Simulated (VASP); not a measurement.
# K4CaW3O12 (Im-3m) in VASP: electric field gradients with r2SCAN

Aim: the electric field gradients of K4CaW3O12 with r2SCAN.

Program: VASP 6.6.1. These are calculated values, not measurements. Logs are shortened: lines on timing, memory, paths and dates and some standing lists are left out, and cuts for length are marked.

## (1) The cell of the first run

The structure is cubic, space group Im-3m (No. 229). Conventional cell: a = 8.206 Å, b = 8.206 Å, c = 8.206 Å, α = 90.00°, β = 90.00°, γ = 90.00°. Within 3.8 Å of K (site symmetry -3m) lie 12 O at 2.90 to 2.91 Å and 2 Ca at 3.55 Å and 6 W at 3.55 Å. Within 3.0 Å of Ca (site symmetry m-3m) lie 6 O at 2.25 Å. W (site symmetry 4/mmm) has 6 O at 1.85 to 2.05 Å within 2.5 Å. Within 3.0 Å of O (site symmetry -4m2) lie 2 W at 2.05 Å and 8 O at 2.76 to 2.90 Å and 4 K at 2.90 Å. O (site symmetry 4mm) has 1 W at 1.85 Å and 1 Ca at 2.25 Å within 2.5 Å.

## (2) Electric field gradients, r2SCAN

POSCAR

```
K4CaW3O12
1.0
   -4.1032270000      4.1032270000      4.1032270000
    4.1032270000     -4.1032270000      4.1032270000
    4.1032270000      4.1032270000     -4.1032270000
K Ca W O
4 1 3 12
Direct
    0.0000000000      0.5000000000      0.0000000000
    0.5000000000      0.0000000000      0.0000000000
    0.0000000000      0.0000000000      0.5000000000
    0.5000000000      0.5000000000      0.5000000000
    0.0000000000      0.0000000000      0.0000000000
    0.5000000000      0.0000000000      0.5000000000
    0.0000000000      0.5000000000      0.5000000000
    0.5000000000      0.5000000000      0.0000000000
    0.2500000000      0.7500000000      0.5000000000
    0.7500000000      0.5000000000      0.2500000000
    0.2500000000      0.5000000000      0.7500000000
    0.5000000000      0.7500000000      0.2500000000
    0.5000000000      0.2500000000      0.7500000000
    0.7500000000      0.2500000000      0.5000000000
    0.7258780000      0.7258780000      0.0000000000
    0.2741220000      0.0000000000      0.2741220000
    0.2741220000      0.2741220000      0.0000000000
    0.0000000000      0.2741220000      0.2741220000
    0.0000000000      0.7258780000      0.7258780000
    0.7258780000      0.0000000000      0.7258780000
```

INCAR.step1

```
SYSTEM = K4CaW3O12
PREC = Accurate
ENCUT = 520
ISMEAR = -1
SIGMA = 0.02
LREAL = Auto
LASPH = .True.
NELM = 100
NBANDS = 96
GGA = PE
ALGO = Normal
EDIFF = 1E-4
LWAVE = .True.
LCHARG = .False.
```

INCAR.step2

```
SYSTEM = K4CaW3O12
PREC = Accurate
ENCUT = 520
EDIFF = 1E-8
ISMEAR = -1
SIGMA = 0.02
LREAL = Auto
LASPH = .True.
NELM = 100
ALGO = Normal
ISIF = 2
LWAVE = .False.
LCHARG = .False.
METAGGA = R2SCAN
LMIXTAU = .True.
LEFG = .True.
NBANDS = 96
ISTART = 1
```

KPOINTS

```
regular mesh
0
Gamma
  4 4 4
  0 0 0
```

Potentials or basis: VASP PAW PBE potentials, release 64 (K_sv, Ca_sv, W_sv, O).

The run is started by

```bash
$ cat potpaw_PBE.64/K_sv/POTCAR potpaw_PBE.64/Ca_sv/POTCAR potpaw_PBE.64/W_sv/POTCAR potpaw_PBE.64/O/POTCAR > POTCAR
$ cp INCAR.step1 INCAR
$ mpirun -np 1 vasp_std > vasp.out
$ cp INCAR.step2 INCAR
$ mpirun -np 1 vasp_std > vasp.out
```

OUTCAR:

```text
SYSTEM = K4CaW3O12
   PREC = Accurate
   ENCUT = 520
   EDIFF = 1E-8
   ISMEAR = -1
   LREAL = Auto
   LASPH = .True.
   NELM = 100
   ISIF = 2
   METAGGA = R2SCAN
   ISTART = 1

 ion  position               nearest neighbor table
   1  0.000  0.500  0.000-   6 3.55   7 3.55   8 3.55   7 3.55   8 3.55   6 3.55
   2  0.500  0.000  0.000-   6 3.55   7 3.55   8 3.55   6 3.55   8 3.55   7 3.55
   3  0.000  0.000  0.500-   6 3.55   7 3.55   8 3.55   7 3.55   6 3.55   8 3.55
   4  0.500  0.500  0.500-   6 3.55   7 3.55   8 3.55   8 3.55   6 3.55   7 3.55
   5  0.000  0.000  0.000-  15 2.25  16 2.25  17 2.25  18 2.25  19 2.25  20 2.25
   6  0.500  0.000  0.500-  16 1.85  20 1.85  13 2.05  14 2.05   9 2.05  12 2.05   3 3.55   4 3.55
                             1 3.55   2 3.55   2 3.55   4 3.55   3 3.55   1 3.55
   7  0.000  0.500  0.500-  18 1.85  19 1.85  11 2.05  14 2.05   9 2.05  10 2.05   3 3.55   4 3.55
                             1 3.55   2 3.55   1 3.55   3 3.55   4 3.55   2 3.55
   8  0.500  0.500  0.000-  15 1.85  17 1.85  12 2.05  13 2.05  10 2.05  11 2.05   3 3.55   4 3.55
                             1 3.55   2 3.55   4 3.55   2 3.55   1 3.55   3 3.55
   9  0.250  0.750  0.500-   6 2.05   7 2.05
  10  0.750  0.500  0.250-   7 2.05   8 2.05
  11  0.250  0.500  0.750-   7 2.05   8 2.05
  12  0.500  0.750  0.250-   6 2.05   8 2.05
  13  0.500  0.250  0.750-   6 2.05   8 2.05
  14  0.750  0.250  0.500-   6 2.05   7 2.05
  15  0.726  0.726  0.000-   8 1.85   5 2.25
  16  0.274  0.000  0.274-   6 1.85   5 2.25
  17  0.274  0.274  0.000-   8 1.85   5 2.25
  18  0.000  0.274  0.274-   7 1.85   5 2.25
  19  0.000  0.726  0.726-   7 1.85   5 2.25
  20  0.726  0.000  0.726-   6 1.85   5 2.25

  LATTYP: Found a body centered cubic cell.
 ALAT       =     8.2064540000

  Lattice vectors:

 A1 = (  -4.1032270000,   4.1032270000,   4.1032270000)
 A2 = (   4.1032270000,  -4.1032270000,   4.1032270000)
 A3 = (   4.1032270000,   4.1032270000,  -4.1032270000)

Analysis of symmetry for initial positions (statically):
=====================================================================
 Subroutine PRICEL returns:
 Original cell was already a primitive cell.

 Routine SETGRP: Setting up the symmetry group for a
 body centered cubic supercell.

 Subroutine GETGRP returns: Found 48 space group operations
 (whereof 48 operations were pure point group operations)
 out of a pool of 48 trial point group operations.

The static configuration has the point symmetry O_h .

Analysis of symmetry for dynamics (positions and initial velocities):
=====================================================================
 Subroutine PRICEL returns:
 Original cell was already a primitive cell.

 Routine SETGRP: Setting up the symmetry group for a
 body centered cubic supercell.

 Subroutine GETGRP returns: Found 48 space group operations
 (whereof 48 operations were pure point group operations)
 out of a pool of 48 trial point group operations.

The dynamic configuration has the point symmetry O_h .

 Subroutine INISYM returns: Found 48 space group operations
 (whereof 48 operations are pure point group operations),
 and found     1 'primitive' translations

----------------------------------------------------------------------------------------

                                     Primitive cell

  volume of cell :     276.3355

  direct lattice vectors                    reciprocal lattice vectors
    -4.103227000  4.103227000  4.103227000     0.000000000  0.121855310  0.121855310
     4.103227000 -4.103227000  4.103227000     0.121855310  0.000000000  0.121855310
     4.103227000  4.103227000 -4.103227000     0.121855310  0.121855310  0.000000000

  length of vectors
     7.106997639  7.106997639  7.106997639     0.172329433  0.172329433  0.172329433

  position of ions in fractional coordinates (direct lattice)
     0.000000000  0.500000000  0.000000000
     0.500000000  0.000000000  0.000000000
     0.000000000  0.000000000  0.500000000
     0.500000000  0.500000000  0.500000000
     0.000000000  0.000000000  0.000000000
     0.500000000  0.000000000  0.500000000
[... 12 lines left out ...]
     0.000000000  0.725878000  0.725878000
     0.725878000  0.000000000  0.725878000

  ion indices of the primitive-cell ions
[... 62 lines left out ...]
   dimension x,y,z NGXF=   108 NGYF=  108 NGZF=  108
   ions per type =               4   1   3  12
   NGX,Y,Z   is equivalent  to a cutoff of  12.63, 12.63, 12.63 a.u.
   NGXF,Y,Z  is equivalent  to a cutoff of  25.26, 25.26, 25.26 a.u.
 SYSTEM =  K4CaW3O12
   PREC   = accura    normal or accurate (medium, high low for compatibility)
   ISTART =      1    job   : 0-new  1-cont  2-samecut
   ICHARG =      0    charge: 1-file 2-atom 10-const
   ISPIN  =      1    spin polarized calculation?
   LNONCOLLINEAR =      F non collinear calculations
   LSORBIT =      F    spin-orbit coupling
   LASPH  =      T    aspherical Exc in radial PAW
   ENCUT  =  520.0 eV  38.22 Ry    6.18 a.u.  13.21 13.21 13.21*2*pi/ulx,y,z
   NELM   =    100;   NELMIN=  2; NELMDL=  0     # of ELM steps
   EDIFF  = 0.1E-07   stopping-criterion for ELM
   LREAL  =      T    real-space projection
   EDIFFG = 0.1E-06   stopping-criterion for IOM
   NSW    =      0    number of steps for IOM
   IBRION =     -1    ionic relax: 0-MD 1-quasi-New 2-CG
   NFREE  =      0    steps in history (QN), initial steepest desc. (CG)
   ISIF   =      2    stress and relaxation
   ISYM   =      2    0-nonsym 1-usesym 2-fastsym
   POTIM  = 0.5000    time-step for ionic-motion
   TEBEG  =    0.0;   TEEND  =   0.0 temperature during run
   PSTRESS=    0.0 pullay stress
   NELECT =     160.0000    total number of electrons
   NUPDOWN=      -1.0000    fix difference up-down
   EMIN   =  10.00;   EMAX   =-10.00  energy-range for DOS
   EFERMI =   0.00;   METHOD = LEGACY
   ISMEAR =    -1;   SIGMA  =   0.02  broadening in eV -4-tet -1-fermi 0-gaus
   EFERMI_NEDOS =   21; number of points for ismear=-14 and -15
   IALGO  =     38    algorithm
   IMIX   =      4    mixing-type and parameters
     AMIX     =   0.40;   BMIX     =  1.00
     AMIX_MAG =   1.60;   BMIX_MAG =  1.00
  volume/ion in A,a.u.               =      13.82        93.24
  Fermi-wavevector in a.u.,A,eV,Ry     =   1.364487  2.578506 25.331650  1.861824
  Thomas-Fermi vector in A             =   2.490798
   LORBIT       =      0    0 simple, 1 ext, 2 COOP (PROOUT), +10 PAW based schemes
   METAGGA = R2SCAN    functional components
   LHFCALC =     F    Hartree Fock is set to
   AEXX    =    0.0000 exact exchange contribution
   IVDW    =     0    specifies the selected vdW correction
   LEPSILON=     F    determine dielectric tensor
   LRPA    =     F    only Hartree local field effects (RPA)
 non-spin polarized calculation
  energy-cutoff  :      520.00
  volume of cell :      276.34
 maximum number of plane-waves:      7500
 NGX is ok and might be reduce to    54
   NGX = 27   NGY = 27   NGZ = 27

 number of electron     160.0000014 magnetization

 Free energy of the ion-electron system (eV)
  ---------------------------------------------------
  ext. energy  EPLUGINS =         0.00000000
  ---------------------------------------------------
  free energy    TOTEN  =      -304.72288396 eV

  energy without entropy =     -304.72288396  energy(sigma->0) =     -304.72288396

 E-fermi :   1.8573     XC(G=0): -10.9801

 val. band max:        1.3829295414   @ k =   0.5000   0.5000   0.5000
 cond. band min:       3.7382920827   @ k =   0.0000   0.0000   0.0000
 fundamental gap:      2.3553625413
 Fermi energy:         1.8572542053

 k-point     1 :       0.0000    0.0000    0.0000
  band No.  band energies     occupation
      1     -75.3699      2.00000
      2     -75.3696      2.00000
      3     -75.3696      2.00000
      4     -38.8139      2.00000
      5     -38.8139      2.00000
      6     -38.8139      2.00000
[... 749 lines left out ...]
     91       7.1133      0.00000
     92       7.1133      0.00000
 [bands above 92 left out]

------------------------ aborting loop because EDIFF is reached ----------------------------------------

  FORCE on cell =-STRESS in cart. coord.  units (eV):
  Direction    XX          YY          ZZ          XY          YZ          ZX
  --------------------------------------------------------------------------------------
  -------------------------------------------------------------------------------------
  Total      -12.6346002    -12.6346002    -12.6346002      0.0000000      0.0000000      0.0000000
  in kB      -73.2546947    -73.2546947    -73.2546947      0.0000000      0.0000000      0.0000000
  external PRESSURE =     -73.2546947 kB  Pullay stress =       0.0000000 kB

 VOLUME and BASIS-vectors are now :
 -----------------------------------------------------------------------------
  energy-cutoff  :      520.00
  volume of cell :      276.34
      direct lattice vectors                 reciprocal lattice vectors
    -4.103227000  4.103227000  4.103227000     0.000000000  0.121855310  0.121855310
     4.103227000 -4.103227000  4.103227000     0.121855310  0.000000000  0.121855310
     4.103227000  4.103227000 -4.103227000     0.121855310  0.121855310  0.000000000

 POSITION                                       TOTAL-FORCE (eV/Angst)
 -----------------------------------------------------------------------------------
      2.05161     -2.05161      2.05161        -0.000000     -0.000000      0.000000
     -2.05161      2.05161      2.05161        -0.000000     -0.000000      0.000000
      2.05161      2.05161     -2.05161        -0.000000     -0.000000      0.000000
      2.05161      2.05161      2.05161        -0.000000     -0.000000      0.000000
      0.00000      0.00000      0.00000        -0.000000     -0.000000      0.000000
      0.00000      4.10323      0.00000        -0.000000     -0.000000      0.000000
[... 12 lines left out ...]
      5.95688      0.00000      0.00000        -1.028534     -0.000000      0.000000
      0.00000      5.95688      0.00000         0.000000     -1.028534      0.000000
 -----------------------------------------------------------------------------------
    total drift:                                0.000000      0.000000     -0.000000

  FREE ENERGIE OF THE ION-ELECTRON SYSTEM (eV)
  ---------------------------------------------------
  free  energy   TOTEN  =      -304.7228839560 eV

  energy  without entropy=     -304.7228839560  energy(sigma->0) =     -304.72288396

 Electric field gradients (V/A^2)
---------------------------------------------------------------------
 ion       V_xx      V_yy      V_zz      V_xy      V_xz      V_yz
---------------------------------------------------------------------
   1       0.000    -0.000     0.000    -2.621     2.620    -2.621
   2      -0.000     0.000     0.000    -2.621    -2.621     2.620
   3       0.000     0.000    -0.000     2.620    -2.621    -2.621
   4      -0.000    -0.000     0.000     2.620     2.620     2.620
   5      -0.000    -0.000    -0.000     0.000     0.000     0.000
   6     358.557  -717.114   358.557     0.000     0.000     0.000
[... 12 lines left out ...]
  19     -38.189    19.095    19.095    -0.001    -0.001    -0.001
  20      19.095   -38.189    19.095    -0.001    -0.001    -0.001
---------------------------------------------------------------------

 Electric field gradients after diagonalization (V/A^2)
 (convention: |V_zz| > |V_xx| > |V_yy|)
----------------------------------------------------------------------
 ion       V_xx      V_yy      V_zz     asymmetry (V_yy - V_xx)/ V_zz
----------------------------------------------------------------------
   1      -2.621    -2.620     5.241       0.000
   2      -2.621    -2.620     5.241       0.000
   3      -2.621    -2.620     5.241       0.000
   4      -2.620    -2.620     5.239       0.000
   5      -0.000    -0.000     0.000       0.000
   6     358.557   358.557  -717.114       0.000
[... 12 lines left out ...]
  19      19.096    19.093   -38.189       0.000
  20      19.096    19.093   -38.189       0.000
----------------------------------------------------------------------

           NMR quadrupolar parameters

 Cq : quadrupolar parameter    Cq=e*Q*V_zz/h
 eta: asymmetry parameters     (V_yy - V_xx)/ V_zz
 Q  : nuclear electric quadrupole moment in mb (millibarn)
----------------------------------------------------------------------
 ion       Cq(MHz)       eta       Q (mb)
----------------------------------------------------------------------
   1       0.013       0.000       1.000
   2       0.013       0.000       1.000
   3       0.013       0.000       1.000
   4       0.013       0.000       1.000
   5       0.000       0.000       1.000
   6      -1.734       0.000       1.000
[... 12 lines left out ...]
  19      -0.092       0.000       1.000
  20      -0.092       0.000       1.000
----------------------------------------------------------------------
```

Run time: 15 min. Hardware: 1 thread of Intel Xeon 6975P-C (Granite Rapids), shared host; peak memory 0.5 GiB.

What came out:

* Free energy: -304.7229 eV
* Pressure: -7.3 GPa
* Largest force: 1.029 eV/Å
* Band gap on the k mesh: 2.36 eV (least direct gap 2.39 eV)
* Largest electric field gradient by atom: K +5.2; Ca -0.0; W -717.1; O +75.4, -38.2 (each value once) V/Å²

Forces on the atoms (eV/Å):
```
K    0.000  0.000  0.000
K    0.000  0.000  0.000
K    0.000  0.000  0.000
K    0.000  0.000  0.000
Ca   0.000  0.000  0.000
W    0.000  0.000  0.000
W    0.000  0.000  0.000
W    0.000  0.000  0.000
O    0.000  0.000  0.000
O    0.000  0.000  0.000
O    0.000  0.000  0.000
O    0.000  0.000  0.000
O    0.000  0.000  0.000
O    0.000  0.000  0.000
O    0.000  0.000 -1.029
O    0.000  1.029  0.000
O    0.000  0.000  1.029
O    1.029  0.000  0.000
O   -1.029  0.000  0.000
O    0.000 -1.029  0.000
```

Levels at points of the mesh, in eV from the valence-band top:
```csv
k point,band 78,band 79,band 80,band 81,band 82,band 83
"(0.00, 0.00, 0.00)",-0.03,-0.03,-0.03,2.36,2.36,2.36
"(0.50, 0.00, 0.00)",-0.46,-0.45,-0.34,2.74,2.86,2.93
"(0.50, 0.50, 0.50)",0.00,0.00,0.00,2.45,2.45,2.45
```

Electric field gradients, principal values (V/Å²):
| atom | least | middle | greatest (by size) |
| --- | --- | --- | --- |
| 1 K | -2.620 | -2.621 | 5.241 |
| 2 K | -2.620 | -2.621 | 5.241 |
| 3 K | -2.620 | -2.621 | 5.241 |
| 4 K | -2.620 | -2.620 | 5.239 |
| 5 Ca | 0.000 | 0.000 | 0.000 |
| 6 W | 358.557 | 358.557 | -717.114 |
| 7 W | 358.557 | 358.557 | -717.114 |
| 8 W | 358.557 | 358.557 | -717.114 |
| 9 O | -37.709 | -37.713 | 75.421 |
| 10 O | -37.709 | -37.713 | 75.421 |
| 11 O | -37.709 | -37.713 | 75.421 |
| 12 O | -37.709 | -37.713 | 75.421 |
| 13 O | -37.709 | -37.713 | 75.421 |
| 14 O | -37.709 | -37.713 | 75.421 |
| 15 O | 19.093 | 19.096 | -38.189 |
| 16 O | 19.093 | 19.096 | -38.189 |
| 17 O | 19.093 | 19.096 | -38.189 |
| 18 O | 19.093 | 19.096 | -38.189 |
| 19 O | 19.093 | 19.096 | -38.189 |
| 20 O | 19.093 | 19.096 | -38.189 |

Caveat: the cell stands under tension; without QUAD_EFG the Cq values of the log hold for a quadrupole moment of 1 mb, not for the nuclei; the PAW data sets were made with another functional, which shifts forces and pressure a little; spin-orbit coupling is left out, which moves the levels of the heavy elements.
